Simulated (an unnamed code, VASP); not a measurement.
# SrCa2: VASP beside the unnamed code

```
Ca Sr
1.0
     0.00000    4.07810    4.07810
     4.07810    0.00000    4.07810
     4.07810    4.07810    0.00000
Ca Sr
2 1
Direct
  0.75000 0.75000 0.75000
  0.25000 0.25000 0.25000
  0.00000 0.00000 0.00000
```

Alike in both runs: task single point; functional PBE; k mesh 4 × 4 × 4; occupations gaussian, width 0.1 eV; no spin polarisation.

|  | VASP | unnamed code |
| --- | --- | --- |
| version | VASP 6.6.1 | unnamed code |
| potentials or method | VASP PAW PBE potentials, release 64 (Ca_sv, Sr_sv) | scalar-relativistic, plane waves, PAW |
| plane-wave cutoff (eV) | 520 | 420 |
| valence electrons in the cell | 30 | 30 |

|  | VASP | unnamed code | unnamed code less VASP |
| --- | --- | --- | --- |
| gap on the k mesh at the Fermi level (eV) | none | none | - |
| pressure (GPa) | 3.6 | 3.6 | 0.00 |

A gap of «none» marks a metal or a gap that the smearing closes. With one functional, cell and mesh, what is left measures potentials, basis and numerics.
